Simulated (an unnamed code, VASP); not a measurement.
## MoCl6: VASP beside the unnamed code

Wanted: the spread between two codes on one cell, functional and k mesh. The cell is taken from a series of runs on this material, whose earlier steps may have relaxed, scaled, displaced or heated it; both programs get it as it stands.

Calculated with the unnamed code; plane waves, with VASP 6.6.1 beside it; HSE06 with D3(BJ).

## (1) The starting structure

The structure is trigonal, space group P-31m (No. 162). Conventional cell: a = 6.173 Å, b = 6.173 Å, c = 5.966 Å, α = 90.00°, β = 90.00°, γ = 120.00°. Nearest to Mo lie 6 Cl at 2.29 Å. Cl has 1 Mo at 2.29 Å nearest. Farther neighbours and most contacts between anions are not listed.

## (2) the unnamed code: single point, HSE06 with D3(BJ)

Unnamed-code runs on PAW files that the input asks for by source.

With cell and atoms fixed, the geometry can't cause a difference; cores, projectors, grids and the points listed under the comparison can.

Input file input.yaml:

```yaml
crystal:
  lattice:
    - [6.1734763146, 0.0, 0.0]
    - [-3.0867381573, 5.3463873181, 0.0]
    - [0.0, 0.0, 5.96591942]
  atoms:
    - { symbol: Mo, position: [0.0, 0.0, 0.5] }
    - { symbol: Cl, position: [0.30360714, 0.30360714, 0.278040345] }
    - { symbol: Cl, position: [1.0, 0.69639286, 0.278040345] }
    - { symbol: Cl, position: [0.69639286, 0.0, 0.278040345] }
    - { symbol: Cl, position: [1.0, 0.30360714, 0.721959655] }
    - { symbol: Cl, position: [0.30360714, 0.0, 0.721959655] }
    - { symbol: Cl, position: [0.69639286, 0.69639286, 0.721959655] }
kpoints:
  mp_grid: { grid: [2, 2, 2] }
hamiltonian:
  xc: hse06
  pseudopotentials: { kind: paw, source: dft }
  dispersion: d3bj
scf:
  occupations: { method: fixed }
  n_extra_bands: 6
  lower_state_search: "off"
  convergence: { dr2_threshold: 1.0e-09 }
output:
  eigenvalues: true
```

The run is started by

```console
$ dft run input.yaml --threads 4 --pin off --max-ram 18432MiB --backend cpu --events-out ev --progress --plain --runs-dir out
```

Numbers of over 12 decimals in the logs are rounded to 6 here.

The log of the run:

```text
scf.n_extra_bands = 6 over 28 filled bands (N_el = 56.0): the run solves 34 bands
Engine: dft, aarch64-unknown-linux-gnu
Pseudopotentials: kind: paw
Pseudopotential: Mo, paw, valence charge 14, recommended cutoff 500 eV (normal), Mo.paw
Pseudopotential: Cl, paw, valence charge 7, recommended cutoff 660 eV (normal), Cl.paw
Functional definition: HSE06
  parameter a = 0.25
  parameter omega = 0.11/bohr
  exchange = pbe_x - a*pbe_x_sr(omega) + a*exact_x_sr(omega)
  correlation = pbe_c
davidson cushion auto → on  (no smearing: the cushion is to keep the highest requested band from converging to the state above it; pin scf.eigensolver.cushion to override)
Crystal: 7 atoms, lattice volume = 196.910 Å³
Basis set: ecut = 660 eV, 7591 PW (Γ)
Bands: 34, of which v1, the nominal top of the filled ones, is band 28 counted from 1 (27 counted from 0)
Symmetry: 12 space group operations
Space group: P-31m (ITA 162), of the structure as read, at distance tolerance 5.8e-5 Å
k-points: 4 of 8
Non-local potential: Mo, projectors of the file, l = 0: 3, l = 1: 3, l = 2: 2, l = 3: 2
Non-local potential: Cl, projectors of the file, l = 0: 2, l = 1: 2, l = 2: 2, l = 3: 1
PAW form: soft (Blöchl's): semilocal exchange-correlation on the pseudo side does not see the compensation charge
PAW frozen core: Mo, regenerated for the run's functional, and the local potential with it (the file was generated under x = pbe(κ = 0.804, μ = 0.219515), c = pbe(β = 0.066725))
PAW frozen core: Cl, regenerated for the run's functional, and the local potential with it (the file was generated under x = pbe(κ = 0.804, μ = 0.219515), c = pbe(β = 0.066725))
PAW one-centre angular grid: Mo, 590 points (default); XC on 64 Gauss nodes
PAW one-centre angular grid: Cl, 194 points (default); XC on 64 Gauss nodes
Initial density: superposition of atomic densities (chi_scale 0.1, normalization cell, long waves kept (reshape's long-wave potential 0.06 eV rms))
Initial wavefunctions: pseudopotential atomic-orbital guess
Functional: x = pbe(κ = 0.804, μ = 0.219515), c = pbe(β = 0.066725), warm-up for x = pbe(κ = 0.804, μ = 0.219515) + 0.25 (exact − pbe) at short range (hse, ω = 0.207870 Å⁻¹), c = pbe(β = 0.066725); HSE06 as pw.x's `hse` composes it (authors' and Libxc's form: `xc: wpbeh`)
SCF iter   1: F=—  HF=-11440.339528 eV  |F-HF|=—  |Δ(HF+E_count)|=         —  Δρ=4.48e-2  dr2=2.99e0  ethr=1.00e-1  ⟨swp⟩=5.0  Hψ=393  notcnv=0
preconditioner: auto → none  [insulator: Δε(μ)=0.972 eV  Ē_g=8.489 eV  n_scr=28 (ndim 8)  ℏωp=18.3 eV  f_vac=0.078]
SCF iter   2: F=—  HF=-11440.319987 eV  |F-HF|=—  |Δ(HF+E_count)|=   1.95e-2  Δρ=3.61e-2  dr2=5.06e0  ethr=5.35e-3  ⟨swp⟩=4.5  Hψ=417  notcnv=0  defer=1
SCF iter   3: F=—  HF=-11440.226951 eV  |F-HF|=—  |Δ(HF+E_count)|=   9.30e-2  Δρ=3.35e-2  dr2=5.41e0  ethr=5.35e-3  ⟨swp⟩=4.0  Hψ=351  notcnv=0  defer=1
iter 4 solved again at ethr=3.47e-4 eV; its pass at ethr=5.35e-3 eV (dr2=1.94e-1 eV) is discarded
SCF iter   4: F=—  HF=-11439.643711 eV  |F-HF|=—  |Δ(HF+E_count)|=   5.83e-1  Δρ=9.97e-3  dr2=1.92e-1  ethr=3.47e-4  ⟨swp⟩=2.8  Hψ=617  notcnv=0  defer=2
SCF iter   5: F=—  HF=-11439.625050 eV  |F-HF|=—  |Δ(HF+E_count)|=   1.87e-2  Δρ=2.99e-3  dr2=2.95e-2  ethr=3.42e-4  ⟨swp⟩=3.0  Hψ=305  notcnv=0  defer=2
SCF iter   6: F=—  HF=-11439.622351 eV  |F-HF|=—  |Δ(HF+E_count)|=   2.70e-3  Δρ=8.45e-4  dr2=2.39e-3  ethr=5.27e-5  ⟨swp⟩=4.0  Hψ=326  notcnv=0
SCF iter   7: F=—  HF=-11439.622203 eV  |F-HF|=—  |Δ(HF+E_count)|=   1.48e-4  Δρ=2.54e-4  dr2=2.99e-4  ethr=4.27e-6  ⟨swp⟩=3.8  Hψ=363  notcnv=0  defer=1
SCF iter   8: F=-11439.622147 eV  HF=-11439.622183 eV  |F-HF|=3.57e-5  |Δ(HF+E_count)|=   1.97e-5  Δρ=8.39e-5  dr2=3.88e-5  ethr=5.34e-7  ⟨swp⟩=4.0  Hψ=345  notcnv=0  defer=1
SCF 1 stopped early in 8 iterations: F = -11439.622147 eV  dr2 = 3.88e-5
  greatest PAW one-centre occupation: 0.985 electrons in one spin orbital (limit 2), on the Mo atom at site 0 (counted from 0), in its partial waves of l = 0
Initial density: handed on by an earlier stage of this run
Initial wavefunctions: those handed on with the density
Functional: x = pbe(κ = 0.804, μ = 0.219515) + 0.25 (exact − pbe) at short range (hse, ω = 0.207870 Å⁻¹), c = pbe(β = 0.066725); HSE06 as pw.x's `hse` composes it (authors' and Libxc's form: `xc: wpbeh`)
Exchange kernel: α = 0.2500, screened, ω = 0.2079 Å⁻¹, Wigner–Seitz truncation, v(0) = 973.9693 eV·Å³, q-mesh 2×2×2, nearest image of the exchange supercell L = 11.93 Å, pair-density grid 36×36×36, without the augmentation charges, whose exchange is taken in its separable form by FFT convolution over the k-point mesh (sized by the pseudopotential files, 45×45×50 at the most), smooth part of the exact exchange by density-matrix convolution
Frozen-core exchange: fock
SCF iter   1: F=—  HF=-11445.007184 eV  |F-HF|=—  |Δ(HF+E_count)|=         —  Δρ=1.56e-2  dr2=1.32e0  ethr=6.93e-7  ⟨swp⟩=9.0  Hψ=818  notcnv=0
preconditioner: auto → none  [insulator: Δε(μ)=2.485 eV  Ē_g=10.167 eV  n_scr=28 (ndim 8)  ℏωp=18.3 eV  f_vac=0.111]
[...]
SCF iter   7: F=-11444.819094 eV  HF=-11444.819098 eV  |F-HF|=3.99e-6  |Δ(HF+E_count)|=   4.15e-5  Δρ=3.21e-5  dr2=9.70e-6  ethr=3.33e-8  ⟨swp⟩=3.5  Hψ=405  notcnv=0
SCF 2 stopped early in 7 iterations: F = -11444.819094 eV  dr2 = 9.70e-6
  greatest PAW one-centre occupation: 0.984 electrons in one spin orbital (limit 2), on the Mo atom at site 0 (counted from 0), in its partial waves of l = 0
hybrid outer 1: dexx = +2.305e-2 eV, tail = 2.98e-5 eV
Exchange kernel: α = 0.2500, screened, ω = 0.2079 Å⁻¹, Wigner–Seitz truncation, v(0) = 973.9693 eV·Å³, q-mesh 2×2×2, nearest image of the exchange supercell L = 11.93 Å, pair-density grid 36×36×36, without the augmentation charges, whose exchange is taken in its separable form by FFT convolution over the k-point mesh (sized by the pseudopotential files, 45×45×50 at the most), smooth part of the exact exchange by density-matrix convolution
Frozen-core exchange: fock
SCF iter   1: F=—  HF=-11444.818825 eV  |F-HF|=—  |Δ(HF+E_count)|=         —  Δρ=3.84e-5  dr2=1.19e-6  ethr=2.66e-7  ⟨swp⟩=2.2  Hψ=301  notcnv=0
preconditioner: auto → none  [insulator: Δε(μ)=1.996 eV  Ē_g=9.854 eV  n_scr=28 (ndim 8)  ℏωp=18.3 eV  f_vac=0.115]
SCF iter   2: F=—  HF=-11444.818826 eV  |F-HF|=—  |Δ(HF+E_count)|=   1.14e-6  Δρ=1.88e-5  dr2=8.88e-7  ethr=1.67e-9  ⟨swp⟩=4.5  Hψ=493  notcnv=0  defer=1
SCF iter   3: F=—  HF=-11444.818826 eV  |F-HF|=—  |Δ(HF+E_count)|=   1.23e-7  Δρ=6.87e-6  dr2=1.37e-7  ethr=1.44e-9  ⟨swp⟩=2.2  Hψ=301  notcnv=0
iter 4 solved again at ethr=3.17e-12 eV; its pass at ethr=2.32e-10 eV (dr2=1.77e-9 eV) is discarded
SCF iter   4: F=—  HF=-11444.818826 eV  |F-HF|=—  |Δ(HF+E_count)|=   2.96e-8  Δρ=1.60e-6  dr2=4.62e-9  ethr=3.17e-12  ⟨swp⟩=4.8  Hψ=743  notcnv=0  defer=2
Mixer restart at iter 4: flushing history
SCF iter   5: F=—  HF=-11444.818826 eV  |F-HF|=—  |Δ(HF+E_count)|=   8.23e-9  Δρ=1.20e-6  dr2=7.09e-9  ethr=3.17e-12  ⟨swp⟩=4.5  Hψ=407  notcnv=0  defer=3
SCF iter   6: F=—  HF=-11444.818826 eV  |F-HF|=—  |Δ(HF+E_count)|=   8.71e-9  Δρ=3.32e-6  dr2=6.60e-8  ethr=3.17e-12  ⟨swp⟩=5.5  Hψ=508  notcnv=0  defer=1  recentre
SCF iter   7: F=-11444.818826 eV  HF=-11444.818826 eV  |F-HF|=4.00e-11  |Δ(HF+E_count)|=   9.54e-9  Δρ=2.90e-7  dr2=7.21e-11  ethr=3.17e-12  ⟨swp⟩=4.8  Hψ=465  notcnv=0  defer=6
SCF 3 converged in 7 iterations: F = -11444.818826 eV  dr2 = 7.21e-11
hybrid outer 2: dexx = +1.423e-6 eV, tail = 2.55e-9 eV, Δε = 8.17e-4 eV (about 8.79e-6 eV left of the loop's levels)
hybrid SCF converged: 2 outer / 14 inner (+8 warm-up), last move |dexx| = 1.42e-6 eV, tail = 2.55e-9 eV
Stability not checked: this state was not tested for a lower state beside it, because the functional holds exact exchange (a hybrid, or Hartree-Fock), whose exchange loop this test does not read (fock_operator; see scf.lower_state_search)
Free energy (F): -11444.818826 eV
Frozen-core exchange: fock
Harris-Foulkes:  -11444.818826 eV  (|F-HF|=4.00e-11)
Internal energy: -11444.818826 eV  (E = F + TS)
E sigma→0 (E₀):  -11444.818826 eV
Fermi energy:    0.389769 eV
--- Per-component energies (eV) ---
  E_band       = -589.437421
  E_kinetic    = 1497.274295
  E_local      = -4346.758293  (includes V_loc(G=0)·N_el)
  E_nonlocal   = 547.630585
  E_hartree    = 1426.153124
  E_xc         = -853.083042
  E_vxc        = -811.289648  (∫ρ·V_xc dr)
  E_exx        = -131.173116  (= α·E_x^exact, valence–valence)
  E_paw        = -6984.875110  (= ΣΔE_a)
  E_vpaw       = -66.254551  (= ΣTr[D̂ρ^β])
  E_aug_tail   = 0.000083  (compensation charges beyond the density's cutoff)
  E_ewald      = -2597.368790
  E_disp       = -1.505778  (pairwise vdW)
  E_core_change = -1.112785  (= ΣΔE_core)
  E_smearing   = -0.000000  (= −TS)
  E_closure    = -0.000000  (closes the sum)
  Σ components = -11444.818826   (vs F -11444.818826, Δ=-1.82e-12)
--- Band table (eV) ---
  k-point 0: bands = [... 24 lower, 0.1573, 0.1715, 0.2614, 0.2614, 2.3856, 2.8517, 2.8517, 5.8543, ... 2 higher]
  k-point 1: bands = [... 24 lower, 0.1970, 0.1970, 0.2135, 0.2135, 2.6759, 2.7175, 2.7175, 6.1734, ... 2 higher]
  k-point 2: bands = [... 24 lower, 0.0575, 0.1182, 0.1720, 0.3898, 2.4625, 2.7350, 3.0286, 5.8721, ... 2 higher]
  k-point 3: bands = [... 24 lower, -0.0822, 0.1147, 0.1289, 0.2752, 2.4358, 2.7769, 3.0429, 5.7467, ... 2 higher]
```

Run time: 21 s. Hardware: 4 threads of Arm Neoverse V1, shared host; peak memory 3 GiB.

## (3) VASP: single point, HSE06 with D3(BJ)

The same cell, functional and mesh now go to VASP, with its own data sets.

Lines of VASP's logs that name or quote its potential files are left out.

The run reads the wave functions of an earlier VASP run, which isn't shown here.

Input file INCAR:

```
SYSTEM = MoCl6
PREC = Accurate
ENCUT = 400
EDIFF = 1E-06
NELM = 100
ISMEAR = 0
SIGMA = 0.01
LREAL = .FALSE.
ALGO = Normal
LHFCALC = .TRUE.
AEXX = 0.25
GGA = PE
HFSCREEN = 0.208
IVDW = 12
VDW_S6 = 1
VDW_S8 = 2.31
VDW_A1 = 0.383
VDW_A2 = 5.685
LASPH = .TRUE.
NBANDS = 35
PRECFOCK = Fast
LORBIT = 11
LWAVE = .FALSE.
LCHARG = .FALSE.
ISIF = 2
```

Input file POSCAR:

```
MoCl6
1.0
    6.1734763146      0.0000000000      0.0000000000
   -3.0867381573      5.3463873181      0.0000000000
    0.0000000000      0.0000000000      5.9659194200
Mo Cl
1 6
Direct
    0.0000000000      0.0000000000      0.5000000000
    0.3036071400      0.3036071400      0.2780403450
    0.0000000000      0.6963928600      0.2780403450
    0.6963928600      0.0000000000      0.2780403450
    0.0000000000      0.3036071400      0.7219596550
    0.3036071400      0.0000000000      0.7219596550
    0.6963928600      0.6963928600      0.7219596550
```

Input file KPOINTS:

```
Automatic mesh
0
Gamma
2 2 2
0 0 0
```

Potentials, in the order of the species: Mo_sv and Cl (PBE family, release 64).

The run is started by

```console
$ export OMP_NUM_THREADS=4
$ mpirun -np 1 vasp_std
```

The log of the run:

```text
[banner, memory and clock lines left out]
running    1 mpi-ranks, on    1 nodes
 distrk:  each k-point on    1 cores,    1 groups
 distr:  one band on    1 cores,    1 groups
 Offloading initialized ...    1 GPUs detected
 POSCAR found type information on POSCAR MoCl
 POSCAR found :  2 types and       7 ions
 LDA part: xc-table for (Slater+PW92), standard interpolation
 found WAVECAR, reading the header
 POSCAR, INCAR and KPOINTS ok, starting setup
 FFT: planning ... GRIDC
 FFT: planning ... GRID_SOFT
 FFT: planning ... GRID
 reading WAVECAR
 the WAVECAR file was read successfully
 initial charge from wavefunction
 entering main loop
       N       E                     dE             d eps       ncg     rms          rms(c)
DAV:   1    -0.337872978232E+02   -0.33787E+02   -0.90902E-01   280   0.607E+00    0.395E+00
DAV:   2    -0.335930926008E+02    0.19421E+00   -0.55679E-01   280   0.602E+00    0.189E+00
DAV:   3    -0.336051905342E+02   -0.12098E-01   -0.36115E-02   286   0.167E+00    0.599E-01
DAV:   4    -0.336085147027E+02   -0.33242E-02   -0.16771E-02   289   0.764E-01    0.364E-01
DAV:   5    -0.336066453879E+02    0.18693E-02   -0.56076E-03   286   0.617E-01    0.219E-01
DAV:   6    -0.336069791952E+02   -0.33381E-03   -0.38561E-04   301   0.144E-01    0.129E-01
DAV:   7    -0.336069613776E+02    0.17818E-04   -0.19642E-04   295   0.108E-01    0.478E-02
DAV:   8    -0.336069436565E+02    0.17721E-04   -0.45011E-05   295   0.577E-02    0.414E-02
DAV:   9    -0.336069479093E+02   -0.42528E-05   -0.56006E-06   301   0.151E-02    0.243E-02
DAV:  10    -0.336069472884E+02    0.62087E-06   -0.30155E-06   295   0.137E-02
   1 F= -.35112425E+02 E0= -.35112425E+02  d E =-.240287E-99
```

OUTCAR, selected parts (step 3):

```text
ion  position               nearest neighbor table
   1  0.000  0.000  0.500-   2 2.29   3 2.29   5 2.29   7 2.29   6 2.29   4 2.29
   2  0.304  0.304  0.278-   1 2.29
   3  0.000  0.696  0.278-   1 2.29
   4  0.696  0.000  0.278-   1 2.29
   5  0.000  0.304  0.722-   1 2.29
   6  0.304  0.000  0.722-   1 2.29
   7  0.696  0.696  0.722-   1 2.29

  LATTYP: Found a hexagonal cell.
 ALAT       =     6.1734763146
 C/A-ratio  =     0.9663792515

 Subroutine GETGRP returns: Found 12 space group operations
 (whereof 12 operations were pure point group operations)

The static configuration has the point symmetry D_3d.

 Found      4 irreducible k-points:

   k-points           NKPTS =      4   k-points in BZ     NKDIM =      8   number of bands    NBANDS=     35

   dimension x,y,z NGX =    40 NGY =   40 NGZ =   40
   dimension x,y,z NGXF=    80 NGYF=   80 NGZF=   80

   ENCUT  =  400.0 eV  29.40 Ry    5.42 a.u.  10.07 10.07  9.73*2*pi/ulx,y,z

   NELECT =      56.0000    total number of electrons

 k-points in reciprocal lattice and weights: Automatic mesh
   0.00000000  0.00000000  0.00000000       0.125
   0.50000000  0.00000000  0.00000000       0.375
   0.00000000  0.00000000  0.50000000       0.125
   0.50000000  0.00000000  0.50000000       0.375

  exchange ACFDT corr.  =         0.00000000  see jH, gK, PRB 81, 115126

 average (electrostatic) potential at core
       1 -78.7349       2 -90.5050       3 -90.5050       4 -90.5050       5 -90.5050
       6 -90.5050       7 -90.5050

 E-fermi :  -1.0937

 k-point     1 :       0.0000    0.0000    0.0000
  band No.  band energies     occupation
    ...
     24      -1.4755      2.00000
     25      -1.4755      2.00000
     26      -1.4541      2.00000
     27      -1.3645      2.00000
     28      -1.3645      2.00000
     29       0.7612      0.00000
     30       1.2262      0.00000
     31       1.2262      0.00000
     32       4.2402      0.00000
     33       4.2402      0.00000
    ...

 k-point     2 :       0.5000    0.0000    0.0000
  band No.  band energies     occupation
    ...
     24      -1.7799      2.00000
     25      -1.5752      2.00000
     26      -1.5084      2.00000
     27      -1.4605      2.00000
     28      -1.2432      2.00000
     29       0.8377      0.00000
     30       1.1088      0.00000
     31       1.4022      0.00000
     32       4.2580      0.00000
     33       4.5437      0.00000
    ...

 k-point     3 :       0.0000    0.0000    0.5000
  band No.  band energies     occupation
    ...
     24      -1.7594      2.00000
     25      -1.4356      2.00000
     26      -1.4356      2.00000
     27      -1.4124      2.00000
     28      -1.4124      2.00000
     29       1.0504      0.00000
     30       1.0923      0.00000
     31       1.0923      0.00000
     32       4.5604      0.00000
     33       4.5604      0.00000
    ...

 Edisp (eV)   -1.50548

  Total      -2.29743    -2.29743    -2.72840     0.00000     0.00000     0.00000
  in kB     -18.69324   -18.69324   -22.19988     0.00000     0.00000     0.00000
  external pressure =      -19.86 kB  Pullay stress =        0.00 kB

  energy-cutoff  :      400.00
  volume of cell :      196.91
      direct lattice vectors                 reciprocal lattice vectors
     6.173476315  0.000000000  0.000000000     0.161983289  0.093521096 -0.000000000
    -3.086738157  5.346387318  0.000000000     0.000000000  0.187042191  0.000000000
     0.000000000  0.000000000  5.965919420     0.000000000 -0.000000000  0.167618757

 POSITION                                       TOTAL-FORCE (eV/Angst)
 -----------------------------------------------------------------------------------
      0.00000      0.00000      2.98296        -0.000000     -0.000000      0.000000
      0.93716      1.62320      1.65877        -0.164777     -0.285402      0.176156
     -2.14958      3.72319      1.65877        -0.164777      0.285402      0.176156
      4.29916      0.00000      1.65877         0.329554     -0.000000      0.176156
     -0.93716      1.62320      4.30715         0.164777     -0.285402     -0.176156
      1.87431      0.00000      4.30715        -0.329554     -0.000000     -0.176156
      2.14958      3.72319      4.30715         0.164777      0.285402     -0.176156
 -----------------------------------------------------------------------------------
    total drift:                                0.000000      0.000000      0.000000

  FREE ENERGIE OF THE ION-ELECTRON SYSTEM (eV)
  ---------------------------------------------------
  free  energy   TOTEN  =       -35.1124254433 eV

  energy  without entropy=      -35.1124254433  energy(sigma->0) =      -35.11242544

 total charge
# of ion       s       p       d       tot
------------------------------------------
    1        2.355   6.298   3.313  11.966
    2        1.607   3.496   0.000   5.103
    3        1.607   3.496   0.000   5.103
    4        1.607   3.496   0.000   5.103
    5        1.607   3.496   0.000   5.103
    6        1.607   3.496   0.000   5.103
    7        1.607   3.496   0.000   5.103
--------------------------------------------------
tot         11.998  27.274   3.313  42.585

[... 1 further part left out ...]
```

The run ends at a pressure of -1.99 GPa, with forces up to 0.37 eV/Å.

## (4) Differences

Known differences besides the potentials themselves: exact exchange at q = 0 is treated differently, which shows on coarse meshes; VASP keeps PBE cores, the unnamed code makes them for the functional; fixed occupations in the unnamed code, narrow Gaussian smearing in VASP; the cutoff is 660 eV in the unnamed code and 400 eV in VASP; VASP takes a coarser grid for exact exchange (PRECFOCK = Fast). Total energies have different zeros and are not compared.

Both answers:

```csv
quantity,unnamed code,VASP,difference
gap on the k mesh (eV),1.996,2.004,-0.009
```

A gap on the mesh is an upper bound, since the band edges may lie between its points.

## (5) Outcome

```json
{
  "difference in gap on the k mesh (single point, HSE06 with D3(BJ))": "-0.0085 eV"
}
```

**Reading.** The difference in gap on the k mesh is -0.0085 eV (single point, HSE06 with D3(BJ)), within the 0.08 eV picked in this series as the mark of a large difference. How closely two codes agree says nothing of how well the functional describes the real material.

[Lines on the potential files, build, host, timing and source positions are cut from VASP's logs without a mark.]

[Logs are printed without paths, hosts, clocks, repeated set-up lines and the standing remarks that a program may print on its own settings, such as how far it seeks lower states.]

[Hosts, paths, dates, database ids (printed as entryN), source tags and the programs' standing remarks are cut or masked in the printed files.]

[VASP runs that did not converge can be left out without a line of their own.]
